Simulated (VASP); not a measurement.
Input of a VASP 6.6.1 run:

The input INCAR:

```
SYSTEM = NbZn3
PREC     = Accurate       ! precision mode
ENCUT    = 520            ! plane-wave cutoff, eV
EDIFF    = 1E-6           ! SCF threshold, eV
ISMEAR   = -1             ! smearing method
SIGMA    = 0.05           ! smearing width, eV
LREAL    = .FALSE.        ! projectors in reciprocal space
LASPH    = .TRUE.         ! aspherical terms in the spheres
NELM     = 100            ! most SCF steps
ALGO     = Normal         ! electronic algorithm
ISIF     = 2              ! what is computed and relaxed
LWAVE    = .FALSE.        ! write WAVECAR
LCHARG   = .TRUE.         ! write CHGCAR
GGA      = PS             ! functional
LELF     = .TRUE.         ! ELF
LVHAR    = .TRUE.       
NBANDS   = 32             ! bands
```

Contents of KPOINTS:

```
Automatic mesh
0
G
  10 10 10
  0 0 0
```

Contents of POSCAR:

```
NbZn3
1.0
    3.9857690946      0.0000000000      0.0000000000
    0.0000000000      3.9857690946      0.0000000000
    0.0000000000      0.0000000000      3.9857690946
Nb Zn
1 3
Direct
    0.0000000000      0.0000000000      0.0000000000
    0.0000000000      0.5000000000      0.5000000000
    0.5000000000      0.0000000000      0.5000000000
    0.5000000000      0.5000000000      0.0000000000
```

Potentials or basis: VASP PAW PBE potentials, release 64 (Nb_sv, Zn).

Launch:

```bash
$ cat potpaw_PBE.64/Nb_sv/POTCAR potpaw_PBE.64/Zn/POTCAR > POTCAR
$ mpirun -np 1 vasp_std > vasp.out
```

Predict the pressure.

-9.3 GPa.

Caveat: the PAW data sets were made with another functional, which shifts forces and pressure a little.

Timing: the PBEsol single point behind this (4 atoms in its input) needed 52 s (wall time) on one MPI rank of Intel Xeon Platinum 8559C (Emerald Rapids). The host was shared with other jobs.
